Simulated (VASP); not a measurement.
# OsPt (R-3m) in VASP: single point with PBE

Aim: the single point of OsPt with PBE.

All numbers are computed with VASP 6.6.1; they aren't measurements. Logs are shortened: lines on timing, memory, paths and dates and some standing lists are left out, and cuts for length are marked.

### Step 1. The cell of the first run

Symmetry: R-3m, No. 166, trigonal system. Conventional cell: a = 2.880 Å, b = 2.880 Å, c = 13.961 Å, α = 90.00°, β = 90.00°, γ = 120.00°. Os (site symmetry -3m) has 6 Pt at 2.86 Å and 6 Os at 2.88 Å within 3.8 Å. Within 3.8 Å of Pt (site symmetry -3m) lie 6 Os at 2.86 Å and 6 Pt at 2.88 Å.

### Step 2. Single point, PBE (Ir replaced by Os, lengths x 1.006, strained)

The input, INCAR:

```
PREC = Accurate
ENCUT = 520
EDIFF = 1E-7
ISMEAR = 0
SIGMA = 0.1
LREAL = False
LASPH = True
NELM = 100
ALGO = Normal
ISIF = 2
LWAVE = False
LCHARG = False
GGA = PE
NBANDS = 16
```

The input, KPOINTS:

```
Automatic mesh
0
Gamma
  18 18 18
```

The input, POSCAR:

```
OsPt
1.0
    1.4400837354      0.8314327323      4.6537090402
   -1.4400837354      0.8314327323      4.6537090402
    0.0000000000     -1.6628654647      4.6537090402
Os Pt
1 1
Direct
    0.0000000000      0.0000000000      0.0000000000
    0.5000000000      0.5000000000      0.5000000000
```

Potentials or basis: VASP PAW PBE potentials, release 64 (Os, Pt).

Launch:

```console
$ cat potpaw_PBE.64/Os/POTCAR potpaw_PBE.64/Pt/POTCAR > POTCAR
$ mpirun -np 1 vasp_std > vasp.out
```

OUTCAR:

```text
PREC = Accurate
   ENCUT = 520
   EDIFF = 1E-7
   ISMEAR = 0
   LREAL = False
   LASPH = True
   NELM = 100
   ISIF = 2
   GGA = PE

 ion  position               nearest neighbor table
   1  0.000  0.000  0.000-   2 2.86   2 2.86   2 2.86   2 2.86   2 2.86   2 2.86
   2  0.500  0.500  0.500-   1 2.86   1 2.86   1 2.86   1 2.86   1 2.86   1 2.86

  LATTYP: Found a trigonal (rhomboedric) cell.
 ALAT       =     4.9418750879
 COS(alpha) =     0.8301670479

  Lattice vectors:

 A1 = (   1.4400837354,   0.8314327323,   4.6537090402)
 A2 = (  -1.4400837354,   0.8314327323,   4.6537090402)
 A3 = (   0.0000000000,  -1.6628654647,   4.6537090402)

Analysis of symmetry for initial positions (statically):
=====================================================================
 Subroutine PRICEL returns:
 Original cell was already a primitive cell.

 Routine SETGRP: Setting up the symmetry group for a
 trigonal (rhombohedral) supercell.

 Subroutine GETGRP returns: Found 12 space group operations
 (whereof 12 operations were pure point group operations)
 out of a pool of 12 trial point group operations.

The static configuration has the point symmetry D_3d.

Analysis of symmetry for dynamics (positions and initial velocities):
=====================================================================
 Subroutine PRICEL returns:
 Original cell was already a primitive cell.

 Routine SETGRP: Setting up the symmetry group for a
 trigonal (rhombohedral) supercell.

 Subroutine GETGRP returns: Found 12 space group operations
 (whereof 12 operations were pure point group operations)
 out of a pool of 12 trial point group operations.

The dynamic configuration has the point symmetry D_3d.

 Subroutine INISYM returns: Found 12 space group operations
 (whereof 12 operations are pure point group operations),
 and found     1 'primitive' translations

----------------------------------------------------------------------------------------

                                     Primitive cell

  volume of cell :      33.4322

  direct lattice vectors                    reciprocal lattice vectors
     1.440083735  0.831432732  4.653709040     0.347202033  0.200457187  0.071627455
    -1.440083735  0.831432732  4.653709040    -0.347202033  0.200457187  0.071627455
     0.000000000 -1.662865465  4.653709040     0.000000000 -0.400914374  0.071627455

  length of vectors
     4.941875088  4.941875088  4.941875088     0.407262603  0.407262603  0.407262603

  position of ions in fractional coordinates (direct lattice)
     0.000000000  0.000000000  0.000000000
     0.500000000  0.500000000  0.500000000

  ion indices of the primitive-cell ions
   primitive index   ion index
                 1           1
                 2           2

----------------------------------------------------------------------------------------

 KPOINTS: Automatic mesh

Automatic generation of k-mesh.
 Grid dimensions read from file:
 generate k-points for:   18   18   18

 Generating k-lattice:

  Cartesian coordinates                     Fractional coordinates (reciprocal lattice)
     0.019289002  0.011136510  0.003979303     0.055555556  0.000000000  0.000000000
    -0.019289002  0.011136510  0.003979303     0.000000000  0.055555556  0.000000000
     0.000000000 -0.022273021  0.003979303     0.000000000  0.000000000  0.055555556

  Length of vectors
     0.022625700  0.022625700  0.022625700

  Shift w.r.t. Gamma in fractional coordinates (k-lattice)
     0.000000000  0.000000000  0.000000000

 Subroutine IBZKPT returns following result:
 ===========================================

 Found    580 irreducible k-points:

 Following reciprocal coordinates:
            Coordinates               Weight
  0.000000  0.000000  0.000000      1.000000
  0.055556  0.000000  0.000000      6.000000
  0.111111  0.000000  0.000000      6.000000
  0.166667  0.000000  0.000000      6.000000
  0.222222  0.000000  0.000000      6.000000
  0.277778  0.000000  0.000000      6.000000
[... 16 lines left out ...]
 -0.277778  0.055556  0.000000     12.000000
 -0.222222  0.055556 -0.000000     12.000000
 [... further k-points ...]
   k-points           NKPTS =    580   k-points in BZ     NKDIM =    580   number of bands    NBANDS=     16
   number of dos      NEDOS =    301   number of ions     NIONS =      2
   total plane-waves  NPLWV =  64000
   dimension x,y,z NGX =    40 NGY =   40 NGZ =   40
   dimension x,y,z NGXF=    80 NGYF=   80 NGZF=   80
   ions per type =               1   1
   NGX,Y,Z   is equivalent  to a cutoff of  13.46, 13.46, 13.46 a.u.
   NGXF,Y,Z  is equivalent  to a cutoff of  26.91, 26.91, 26.91 a.u.
 SYSTEM =  unknown system
   PREC   = accura    normal or accurate (medium, high low for compatibility)
   ISTART =      0    job   : 0-new  1-cont  2-samecut
   ICHARG =      2    charge: 1-file 2-atom 10-const
   ISPIN  =      1    spin polarized calculation?
   LNONCOLLINEAR =      F non collinear calculations
   LSORBIT =      F    spin-orbit coupling
   LASPH  =      T    aspherical Exc in radial PAW
   ENCUT  =  520.0 eV  38.22 Ry    6.18 a.u.   9.19  9.19  9.19*2*pi/ulx,y,z
   NELM   =    100;   NELMIN=  2; NELMDL= -5     # of ELM steps
   EDIFF  = 0.1E-06   stopping-criterion for ELM
   LREAL  =      F    real-space projection
   EDIFFG = 0.1E-05   stopping-criterion for IOM
   NSW    =      0    number of steps for IOM
   IBRION =     -1    ionic relax: 0-MD 1-quasi-New 2-CG
   NFREE  =      0    steps in history (QN), initial steepest desc. (CG)
   ISIF   =      2    stress and relaxation
   ISYM   =      2    0-nonsym 1-usesym 2-fastsym
   POTIM  = 0.5000    time-step for ionic-motion
   TEBEG  =    0.0;   TEEND  =   0.0 temperature during run
   PSTRESS=    0.0 pullay stress
   NELECT =      18.0000    total number of electrons
   NUPDOWN=      -1.0000    fix difference up-down
   EMIN   =  10.00;   EMAX   =-10.00  energy-range for DOS
   EFERMI =   0.00;   METHOD = LEGACY
   ISMEAR =     0;   SIGMA  =   0.10  broadening in eV -4-tet -1-fermi 0-gaus
   EFERMI_NEDOS =   21; number of points for ismear=-14 and -15
   IALGO  =     38    algorithm
   IMIX   =      4    mixing-type and parameters
     AMIX     =   0.40;   BMIX     =  1.00
     AMIX_MAG =   1.60;   BMIX_MAG =  1.00
  volume/ion in A,a.u.               =      16.72       112.81
  Fermi-wavevector in a.u.,A,eV,Ry     =   1.331815  2.516765 24.133076  1.773731
  Thomas-Fermi vector in A             =   2.460797
   LORBIT       =      0    0 simple, 1 ext, 2 COOP (PROOUT), +10 PAW based schemes
   GGA     = PE    functional components
   LHFCALC =     F    Hartree Fock is set to
   AEXX    =    0.0000 exact exchange contribution
   IVDW    =     0    specifies the selected vdW correction
   LEPSILON=     F    determine dielectric tensor
   LRPA    =     F    only Hartree local field effects (RPA)
 non-spin polarized calculation
 Gauss-broadening in eV      SIGMA  =   0.10
  energy-cutoff  :      520.00
  volume of cell :       33.43
 maximum number of plane-waves:       924
 NGX is ok and might be reduce to    40
   NGX = 19   NGY = 19   NGZ = 19

 number of electron      18.0000000 magnetization

 Free energy of the ion-electron system (eV)
  ---------------------------------------------------
  ext. energy  EPLUGINS =         0.00000000
  ---------------------------------------------------
  free energy    TOTEN  =       -16.58965986 eV

  energy without entropy =      -16.57453043  energy(sigma->0) =      -16.58209514

 E-fermi :   8.3547     XC(G=0): -12.9689

 val. band max:        8.3537556583   @ k =  -0.3889   0.3889   0.0000
 cond. band min:       8.3571595668   @ k =  -0.2778   0.5000   0.0556
 fundamental gap:      0.0034039085
 Fermi energy:         8.3546960729

 k-point     1 :       0.0000    0.0000    0.0000
  band No.  band energies     occupation
      1      -1.0679      2.00000
      2       1.8756      2.00000
      3       4.8733      2.00000
      4       4.8733      2.00000
      5       5.3851      2.00000
      6       5.4702      2.00000
[... 8 lines left out ...]
     15      22.7102      0.00000
     16      26.2651      0.00000

 k-point     2 :       0.0556    0.0000    0.0000
  band No.  band energies     occupation
      1      -0.9626      2.00000
      2       1.9666      2.00000
      3       4.8198      2.00000
      4       4.9372      2.00000
      5       5.3804      2.00000
      6       5.4317      2.00000
[... 8 lines left out ...]
     15      22.8725      0.00000
     16      25.8733      0.00000

 k-point     3 :       0.1111    0.0000    0.0000
  band No.  band energies     occupation
      1      -0.6528      2.00000
      2       2.2281      2.00000
      3       4.6713      2.00000
      4       5.1209      2.00000
      5       5.1446      2.00000
      6       5.5525      2.00000
[... 8 lines left out ...]
     15      23.3358      0.00000
     16      24.9226      0.00000

 k-point     4 :       0.1667    0.0000    0.0000
  band No.  band energies     occupation
      1      -0.1584      2.00000
      2       2.6195      2.00000
      3       4.4703      2.00000
      4       4.8171      2.00000
      5       5.3928      2.00000
      6       5.6724      2.00000
[... 8 lines left out ...]
     15      24.0131      0.00000
     16      24.3317      0.00000
[... 324 lines left out ...]
 k-point    22 :      -0.3333    0.0556   -0.0000
  band No.  band energies     occupation
      1       2.2182      2.00000
      2       3.2794      2.00000
      3       3.7865      2.00000
      4       4.4564      2.00000
      5       5.0266      2.00000
      6       5.4331      2.00000
[... 8 lines left out ...]
     15      19.6442      0.00000
     16      22.9500      0.00000

 k-point    23 :      -0.2778    0.0556    0.0000
  band No.  band energies     occupation
      1       1.5851      2.00000
      2       3.3367      2.00000
      3       3.9676      2.00000
      4       4.3942      2.00000
      5       5.1289      2.00000
      6       5.5155      2.00000
[... 8 lines left out ...]
     15      21.2418      0.00000
     16      23.4698      0.00000

 k-point    24 :      -0.2222    0.0556   -0.0000
  band No.  band energies     occupation
      1       0.8660      2.00000
      2       3.2410      2.00000
      3       4.1579      2.00000
      4       4.3623      2.00000
      5       5.3819      2.00000
      6       5.5976      2.00000
[... 8 lines left out ...]
     15      22.6006      0.00000
     16      23.9020      0.00000

 [... further k-points ...]

------------------------ aborting loop because EDIFF is reached ----------------------------------------

  FORCE on cell =-STRESS in cart. coord.  units (eV):
  Direction    XX          YY          ZZ          XY          YZ          ZX
  --------------------------------------------------------------------------------------
  -------------------------------------------------------------------------------------
  Total       -6.0452261     -6.0452261     -5.4193847      0.0000000      0.0000000      0.0000000
  in kB     -289.7061984   -289.7061984   -259.7139184      0.0000000      0.0000000      0.0000000
  external PRESSURE =    -279.7087717 kB  Pullay stress =       0.0000000 kB

 VOLUME and BASIS-vectors are now :
 -----------------------------------------------------------------------------
  energy-cutoff  :      520.00
  volume of cell :       33.43
      direct lattice vectors                 reciprocal lattice vectors
     1.440083735  0.831432732  4.653709040     0.347202033  0.200457187  0.071627455
    -1.440083735  0.831432732  4.653709040    -0.347202033  0.200457187  0.071627455
     0.000000000 -1.662865465  4.653709040     0.000000000 -0.400914374  0.071627455

 POSITION                                       TOTAL-FORCE (eV/Angst)
 -----------------------------------------------------------------------------------
      0.00000      0.00000      0.00000         0.000000      0.000000     -0.000000
      0.00000     -0.00000      6.98056         0.000000      0.000000      0.000000
 -----------------------------------------------------------------------------------
    total drift:                               -0.000000      0.000000     -0.000000

  FREE ENERGIE OF THE ION-ELECTRON SYSTEM (eV)
  ---------------------------------------------------
  free  energy   TOTEN  =       -16.5896598606 eV

  energy  without entropy=      -16.5745304294  energy(sigma->0) =      -16.58209514
```

Wall time 19 min (1 thread of AMD EPYC 7R43 (Zen 3), shared host); peak memory 0.49 GiB.

What came out:

```
Free energy            : -16.5897 eV
Pressure               : -28.0 GPa
Band gap on the k mesh : zero (bands 9 and 10 overlap by 2.71 eV)
```

Levels at points of the mesh, in eV from the Fermi level:
| k point | band 6 | band 7 | band 8 | band 9 | band 10 | band 11 | band 12 | band 13 |
| --- | --- | --- | --- | --- | --- | --- | --- | --- |
| (0.00, 0.00, 0.00) | -2.88 | -2.88 | -0.96 | -0.96 | -0.25 | 0.96 | 0.96 | 5.91 |
| (0.50, 0.00, 0.00) | -2.46 | -2.36 | -0.78 | -0.28 | 1.87 | 2.48 | 3.95 | 6.71 |
| (0.50, 0.50, 0.00) | -0.32 | -0.30 | 0.29 | 0.94 | 1.36 | 1.80 | 1.92 | 5.75 |
| (0.50, 0.50, 0.50) | -2.93 | -1.95 | -1.95 | -1.76 | -1.76 | 0.05 | 0.05 | 12.59 |

Caveat: the cell differs from its parent crystal (Ir replaced by Os, lengths x 1.006, strained); the cell stands under tension; spin-orbit coupling is left out, which moves the levels of the heavy elements.
